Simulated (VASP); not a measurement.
# YIr2 (Fd-3m) in VASP: further runs

YIr2 is run at these levels: r2SCAN; tasks: single point.

Program: VASP 6.6.1. These are calculated values, not measurements. Logs are shortened: lines on timing, memory, paths and dates and some standing lists are left out, and cuts for length are marked.

### 1 The cell of the first run

Symmetry: Fd-3m, No. 227, cubic system. The conventional cell has a = 7.524 Å, b = 7.524 Å, c = 7.524 Å, α = 90.00°, β = 90.00°, γ = 90.00°. Y (site symmetry -43m) has 12 Ir at 3.12 Å and 4 Y at 3.26 Å within 4.1 Å. Ir (site symmetry -3m) has 6 Ir at 2.66 Å and 6 Y at 3.12 Å within 3.5 Å.

### 2 Single point, r2SCAN

POSCAR reads:

```
YIr2
1.0
    0.0000000000      3.7620000000      3.7620000000
    3.7620000000      0.0000000000      3.7620000000
    3.7620000000      3.7620000000      0.0000000000
Y Ir
2 4
Direct
    0.5000000000      0.5000000000      0.5000000000
    0.7500000000      0.7500000000      0.7500000000
    0.1250000000      0.1250000000      0.1250000000
    0.6250000000      0.1250000000      0.1250000000
    0.1250000000      0.1250000000      0.6250000000
    0.1250000000      0.6250000000      0.1250000000
```

INCAR.step1 reads:

```
  ALGO = Normal
  EDIFF = 1E-4
  ENCUT = 520
  GGA = PE
  ISMEAR = 0
  LASPH = T
  LCHARG = F
  LREAL = F
  LWAVE = T
  NBANDS = 38
  NELM = 60
  PREC = Accurate
  SIGMA = 0.1
```

INCAR.step2 reads:

```
  ALGO = Normal
  EDIFF = 1E-6
  ENCUT = 520
  ISIF = 2
  ISMEAR = 0
  ISTART = 1
  LASPH = T
  LCHARG = F
  LMIXTAU = T
  LREAL = F
  LWAVE = F
  METAGGA = R2SCAN
  NBANDS = 38
  NELM = 60
  PREC = Accurate
  SIGMA = 0.1
```

KPOINTS reads:

```
k-points
0
Gamma
  4 4 4
```

Potentials or basis: VASP PAW PBE potentials, release 64 (Y_sv, Ir).

On the command line:

```bash
$ cat potpaw_PBE.64/Y_sv/POTCAR potpaw_PBE.64/Ir/POTCAR > POTCAR
$ cp INCAR.step1 INCAR
$ mpirun -np 1 vasp_std > vasp.out
$ cp INCAR.step2 INCAR
$ mpirun -np 1 vasp_std > vasp.out
```

OUTCAR:

```text
EDIFF = 1E-6
   ENCUT = 520
   ISIF = 2
   ISMEAR = 0
   ISTART = 1
   LASPH = T
   LREAL = F
   METAGGA = R2SCAN
   NELM = 60
   PREC = Accurate

 ion  position               nearest neighbor table
   1  0.500  0.500  0.500-   3 3.12   5 3.12   6 3.12   3 3.12   4 3.12   5 3.12   3 3.12   4 3.12
                             6 3.12   4 3.12   5 3.12   6 3.12   2 3.26   2 3.26   2 3.26   2 3.26
   2  0.750  0.750  0.750-   4 3.12   5 3.12   6 3.12   3 3.12   4 3.12   6 3.12   3 3.12   4 3.12
                             5 3.12   3 3.12   5 3.12   6 3.12   1 3.26   1 3.26   1 3.26   1 3.26
   3  0.125  0.125  0.125-   4 2.66   5 2.66   6 2.66   5 2.66   6 2.66   4 2.66   1 3.12   2 3.12
                             1 3.12   2 3.12   1 3.12   2 3.12
   4  0.625  0.125  0.125-   3 2.66   5 2.66   6 2.66   3 2.66   5 2.66   6 2.66   2 3.12   1 3.12
                             1 3.12   2 3.12   2 3.12   1 3.12
   5  0.125  0.125  0.625-   3 2.66   3 2.66   4 2.66   6 2.66   6 2.66   4 2.66   1 3.12   2 3.12
                             1 3.12   2 3.12   1 3.12   2 3.12
   6  0.125  0.625  0.125-   3 2.66   5 2.66   3 2.66   4 2.66   5 2.66   4 2.66   2 3.12   1 3.12
                             2 3.12   2 3.12   1 3.12   1 3.12

  LATTYP: Found a face centered cubic cell.
 ALAT       =     7.5240000000

  Lattice vectors:

 A1 = (   0.0000000000,   3.7620000000,   3.7620000000)
 A2 = (   3.7620000000,   0.0000000000,   3.7620000000)
 A3 = (   3.7620000000,   3.7620000000,   0.0000000000)

Analysis of symmetry for initial positions (statically):
=====================================================================
 Subroutine PRICEL returns:
 Original cell was already a primitive cell.

 Routine SETGRP: Setting up the symmetry group for a
 face centered cubic supercell.

 Subroutine GETGRP returns: Found 48 space group operations
 (whereof 24 operations were pure point group operations)
 out of a pool of 48 trial point group operations.

The static configuration has the point symmetry T_d .
 The point group associated with its full space group is O_h .

Analysis of symmetry for dynamics (positions and initial velocities):
=====================================================================
 Subroutine PRICEL returns:
 Original cell was already a primitive cell.

 Routine SETGRP: Setting up the symmetry group for a
 face centered cubic supercell.

 Subroutine GETGRP returns: Found 48 space group operations
 (whereof 24 operations were pure point group operations)
 out of a pool of 48 trial point group operations.

The dynamic configuration has the point symmetry T_d .
 The point group associated with its full space group is O_h .

 Subroutine INISYM returns: Found 48 space group operations
 (whereof 24 operations are pure point group operations),
 and found     1 'primitive' translations

----------------------------------------------------------------------------------------

                                     Primitive cell

  volume of cell :     106.4845

  direct lattice vectors                    reciprocal lattice vectors
     0.000000000  3.762000000  3.762000000    -0.132908028  0.132908028  0.132908028
     3.762000000  0.000000000  3.762000000     0.132908028 -0.132908028  0.132908028
     3.762000000  3.762000000  0.000000000     0.132908028  0.132908028 -0.132908028

  length of vectors
     5.320271422  5.320271422  5.320271422     0.230203457  0.230203457  0.230203457

  position of ions in fractional coordinates (direct lattice)
     0.500000000  0.500000000  0.500000000
     0.750000000  0.750000000  0.750000000
     0.125000000  0.125000000  0.125000000
     0.625000000  0.125000000  0.125000000
     0.125000000  0.125000000  0.625000000
     0.125000000  0.625000000  0.125000000

  ion indices of the primitive-cell ions
   primitive index   ion index
                 1           1
                 2           2
                 3           3
                 4           4
                 5           5
                 6           6

----------------------------------------------------------------------------------------

 KPOINTS: k-points

Automatic generation of k-mesh.
 Grid dimensions read from file:
 generate k-points for:    4    4    4

 Generating k-lattice:

  Cartesian coordinates                     Fractional coordinates (reciprocal lattice)
    -0.033227007  0.033227007  0.033227007     0.250000000  0.000000000  0.000000000
     0.033227007 -0.033227007  0.033227007     0.000000000  0.250000000  0.000000000
     0.033227007  0.033227007 -0.033227007     0.000000000  0.000000000  0.250000000

  Length of vectors
     0.057550864  0.057550864  0.057550864

  Shift w.r.t. Gamma in fractional coordinates (k-lattice)
     0.000000000  0.000000000  0.000000000

 Subroutine IBZKPT returns following result:
 ===========================================

 Found      8 irreducible k-points:

 Following reciprocal coordinates:
            Coordinates               Weight
  0.000000  0.000000  0.000000      1.000000
  0.250000  0.000000  0.000000      8.000000
  0.500000  0.000000  0.000000      4.000000
  0.250000  0.250000  0.000000      6.000000
  0.500000  0.250000  0.000000     24.000000
 -0.250000  0.250000  0.000000     12.000000
  0.500000  0.500000  0.000000      3.000000
 -0.250000  0.500000  0.250000      6.000000
   k-points           NKPTS =      8   k-points in BZ     NKDIM =      8   number of bands    NBANDS=     38
   number of dos      NEDOS =    301   number of ions     NIONS =      6
   total plane-waves  NPLWV =  64000
   dimension x,y,z NGX =    40 NGY =   40 NGZ =   40
   dimension x,y,z NGXF=    80 NGYF=   80 NGZF=   80
   ions per type =               2   4
   NGX,Y,Z   is equivalent  to a cutoff of  12.50, 12.50, 12.50 a.u.
   NGXF,Y,Z  is equivalent  to a cutoff of  25.00, 25.00, 25.00 a.u.
 SYSTEM =  unknown system
   PREC   = accura    normal or accurate (medium, high low for compatibility)
   ISTART =      1    job   : 0-new  1-cont  2-samecut
   ICHARG =      0    charge: 1-file 2-atom 10-const
   ISPIN  =      1    spin polarized calculation?
   LNONCOLLINEAR =      F non collinear calculations
   LSORBIT =      F    spin-orbit coupling
   LASPH  =      T    aspherical Exc in radial PAW
   ENCUT  =  520.0 eV  38.22 Ry    6.18 a.u.   9.89  9.89  9.89*2*pi/ulx,y,z
   NELM   =     60;   NELMIN=  2; NELMDL=  0     # of ELM steps
   EDIFF  = 0.1E-05   stopping-criterion for ELM
   LREAL  =      F    real-space projection
   EDIFFG = 0.1E-04   stopping-criterion for IOM
   NSW    =      0    number of steps for IOM
   IBRION =     -1    ionic relax: 0-MD 1-quasi-New 2-CG
   NFREE  =      0    steps in history (QN), initial steepest desc. (CG)
   ISIF   =      2    stress and relaxation
   ISYM   =      2    0-nonsym 1-usesym 2-fastsym
   POTIM  = 0.5000    time-step for ionic-motion
   TEBEG  =    0.0;   TEEND  =   0.0 temperature during run
   PSTRESS=    0.0 pullay stress
   NELECT =      58.0000    total number of electrons
   NUPDOWN=      -1.0000    fix difference up-down
   EMIN   =  10.00;   EMAX   =-10.00  energy-range for DOS
   EFERMI =   0.00;   METHOD = LEGACY
   ISMEAR =     0;   SIGMA  =   0.10  broadening in eV -4-tet -1-fermi 0-gaus
   EFERMI_NEDOS =   21; number of points for ismear=-14 and -15
   IALGO  =     38    algorithm
   IMIX   =      4    mixing-type and parameters
     AMIX     =   0.40;   BMIX     =  1.00
     AMIX_MAG =   1.60;   BMIX_MAG =  1.00
  volume/ion in A,a.u.               =      17.75       119.77
  Fermi-wavevector in a.u.,A,eV,Ry     =   1.336971  2.526509 24.320304  1.787492
  Thomas-Fermi vector in A             =   2.465556
   LORBIT       =      0    0 simple, 1 ext, 2 COOP (PROOUT), +10 PAW based schemes
   METAGGA = R2SCAN    functional components
   LHFCALC =     F    Hartree Fock is set to
   AEXX    =    0.0000 exact exchange contribution
   IVDW    =     0    specifies the selected vdW correction
   LEPSILON=     F    determine dielectric tensor
   LRPA    =     F    only Hartree local field effects (RPA)
 non-spin polarized calculation
 Gauss-broadening in eV      SIGMA  =   0.10
  energy-cutoff  :      520.00
  volume of cell :      106.48
 maximum number of plane-waves:      2884
   NGX = 19   NGY = 19   NGZ = 19

 number of electron      58.0000002 magnetization

 Free energy of the ion-electron system (eV)
  ---------------------------------------------------
  ext. energy  EPLUGINS =         0.00000000
  ---------------------------------------------------
  free energy    TOTEN  =      -255.41537425 eV

  energy without entropy =     -255.38952443  energy(sigma->0) =     -255.40244934

 E-fermi :   7.2083     XC(G=0): -13.4046

 val. band max:        7.1764475107   @ k =   0.0000   0.0000   0.0000
 cond. band min:       7.2306243653   @ k =  -0.2500   0.5000   0.2500
 fundamental gap:      0.0541768546
 Fermi energy:         7.2082940893

 k-point     1 :       0.0000    0.0000    0.0000
  band No.  band energies     occupation
      1     -36.6833      2.00000
      2     -36.5411      2.00000
      3     -16.2252      2.00000
      4     -16.2252      2.00000
      5     -16.2252      2.00000
      6     -15.8490      2.00000
[... 30 lines left out ...]
     37      10.2504      0.00000
     38      10.2504      0.00000

 k-point     2 :       0.2500    0.0000    0.0000
  band No.  band energies     occupation
      1     -36.6679      2.00000
      2     -36.5562      2.00000
      3     -16.2408      2.00000
      4     -16.2408      2.00000
      5     -16.2221      2.00000
      6     -15.8647      2.00000
[... 30 lines left out ...]
     37      10.2179      0.00000
     38      11.1446      0.00000
[... 203 lines left out ...]
     37      11.1576      0.00000
     38      11.1576      0.00000

 k-point     8 :      -0.2500    0.5000    0.2500
  band No.  band energies     occupation
      1     -36.6117      2.00000
      2     -36.6117      2.00000
      3     -16.3128      2.00000
      4     -16.3128      2.00000
      5     -16.0384      2.00000
      6     -16.0384      2.00000
[... 30 lines left out ...]
     37      11.4825      0.00000
     38      11.4825      0.00000

------------------------ aborting loop because EDIFF is reached ----------------------------------------

  FORCE on cell =-STRESS in cart. coord.  units (eV):
  Direction    XX          YY          ZZ          XY          YZ          ZX
  --------------------------------------------------------------------------------------
  -------------------------------------------------------------------------------------
  Total        1.4897565      1.4897565      1.4897565     -0.0000000      0.0000000      0.0000000
  in kB       22.4150392     22.4150392     22.4150392     -0.0000000      0.0000000      0.0000000
  external PRESSURE =      22.4150392 kB  Pullay stress =       0.0000000 kB

 VOLUME and BASIS-vectors are now :
 -----------------------------------------------------------------------------
  energy-cutoff  :      520.00
  volume of cell :      106.48
      direct lattice vectors                 reciprocal lattice vectors
     0.000000000  3.762000000  3.762000000    -0.132908028  0.132908028  0.132908028
     3.762000000  0.000000000  3.762000000     0.132908028 -0.132908028  0.132908028
     3.762000000  3.762000000  0.000000000     0.132908028  0.132908028 -0.132908028

 POSITION                                       TOTAL-FORCE (eV/Angst)
 -----------------------------------------------------------------------------------
      3.76200      3.76200      3.76200         0.000000      0.000000      0.000000
      5.64300      5.64300      5.64300        -0.000000     -0.000000     -0.000000
      0.94050      0.94050      0.94050        -0.000000      0.000000     -0.000000
      0.94050      2.82150      2.82150        -0.000000      0.000000     -0.000000
      2.82150      2.82150      0.94050        -0.000000      0.000000     -0.000000
      2.82150      0.94050      2.82150        -0.000000      0.000000     -0.000000
 -----------------------------------------------------------------------------------
    total drift:                               -0.000000     -0.000000      0.000000

  FREE ENERGIE OF THE ION-ELECTRON SYSTEM (eV)
  ---------------------------------------------------
  free  energy   TOTEN  =      -255.4153742543 eV

  energy  without entropy=     -255.3895244305  energy(sigma->0) =     -255.40244934
```

Wall time 2.4 min (1 thread of Intel Xeon Platinum 8488C (Sapphire Rapids), shared host); peak memory 0.27 GiB.

What came out:

- Free energy: -255.4154 eV
- Pressure: 2.2 GPa
- Band gap on the k mesh: zero (bands 29 and 30 overlap by 0.58 eV)

Levels at points of the mesh, in eV from the Fermi level:
```csv
k point,band 26,band 27,band 28,band 29,band 30,band 31,band 32,band 33
"(0.00, 0.00, 0.00)",-0.73,-0.69,-0.69,-0.03,-0.03,-0.03,1.14,2.39
"(0.50, 0.00, 0.00)",-0.87,-0.87,-0.32,-0.32,1.17,1.19,1.19,1.81
"(0.50, 0.50, 0.00)",-2.62,-0.67,-0.67,-0.56,-0.56,0.73,0.73,2.76
```

Caveat: the k points lie up to 0.36 Å⁻¹ apart, too coarse for converged energies and pressures of a metal; the PAW data sets were made with another functional, which shifts forces and pressure a little; spin-orbit coupling is left out, which moves the levels of the heavy elements.

### 3 Single point, r2SCAN

This run uses another cell than the first one, of 16.00 Å³/atom.

Changes to POSCAR since step 2:

```diff
@@ -2,5 +2,5 @@
 1.0
-    0.0000000000      3.7620000000      3.7620000000
-    3.7620000000      0.0000000000      3.7620000000
-    3.7620000000      3.7620000000      0.0000000000
+    0.0000000000      3.6339330118      3.6339330118
+    3.6339330118      0.0000000000      3.6339330118
+    3.6339330118      3.6339330118      0.0000000000
 Y Ir
```

INCAR.step1 reads:

```
ALGO = Normal ; EDIFF = 1E-4
ENCUT = 520 ; GGA = PE
ISMEAR = 0 ; LASPH = True
LCHARG = False ; LREAL = False
LWAVE = True ; NBANDS = 38
NELM = 80 ; PREC = Accurate
SIGMA = 0.1
```

INCAR.step2 reads:

```
ALGO = Normal ; EDIFF = 1E-6
ENCUT = 520 ; ISIF = 2
ISMEAR = 0 ; ISTART = 1
LASPH = True ; LCHARG = False
LMIXTAU = True ; LREAL = False
LWAVE = False ; METAGGA = R2SCAN
NBANDS = 38 ; NELM = 80
PREC = Accurate ; SIGMA = 0.1
```

KPOINTS reads:

```
k-points
0
Gamma
  8 8 8
```

Potentials or basis: VASP PAW PBE potentials, release 64 (Y_sv, Ir).

On the command line:

```bash
$ cat potpaw_PBE.64/Y_sv/POTCAR potpaw_PBE.64/Ir/POTCAR > POTCAR
$ cp INCAR.step1 INCAR
$ mpirun -np 1 vasp_std > vasp.out
$ cp INCAR.step2 INCAR
$ mpirun -np 1 vasp_std > vasp.out
```

It took 6.5 min on 1 thread of Intel Xeon Platinum 8488C (Sapphire Rapids), shared host; peak memory 0.33 GiB.

The run converged. Its results:

| Item | Value |
| --- | --- |
| Free energy | -254.4295 eV |
| Pressure | 31.5 GPa |
| Band gap on the k mesh | zero (bands 29 and 30 overlap by 0.70 eV) |

Levels at points of the mesh, in eV from the Fermi level:
| k point | band 26 | band 27 | band 28 | band 29 | band 30 | band 31 | band 32 | band 33 |
| --- | --- | --- | --- | --- | --- | --- | --- | --- |
| (0.00, 0.00, 0.00) | -0.78 | -0.75 | -0.75 | -0.01 | -0.01 | -0.01 | 1.41 | 2.92 |
| (0.50, 0.00, 0.00) | -0.96 | -0.96 | -0.29 | -0.29 | 1.16 | 1.16 | 1.34 | 1.97 |
| (0.50, 0.50, 0.00) | -2.89 | -0.72 | -0.72 | -0.60 | -0.60 | 0.83 | 0.83 | 3.00 |

Caveat: the cell stands under pressure; the PAW data sets were made with another functional, which shifts forces and pressure a little; spin-orbit coupling is left out, which moves the levels of the heavy elements.

(Continued in part 2 of 2.)

The gap in the log of VASP goes by the Fermi energy; the results here count the filled bands.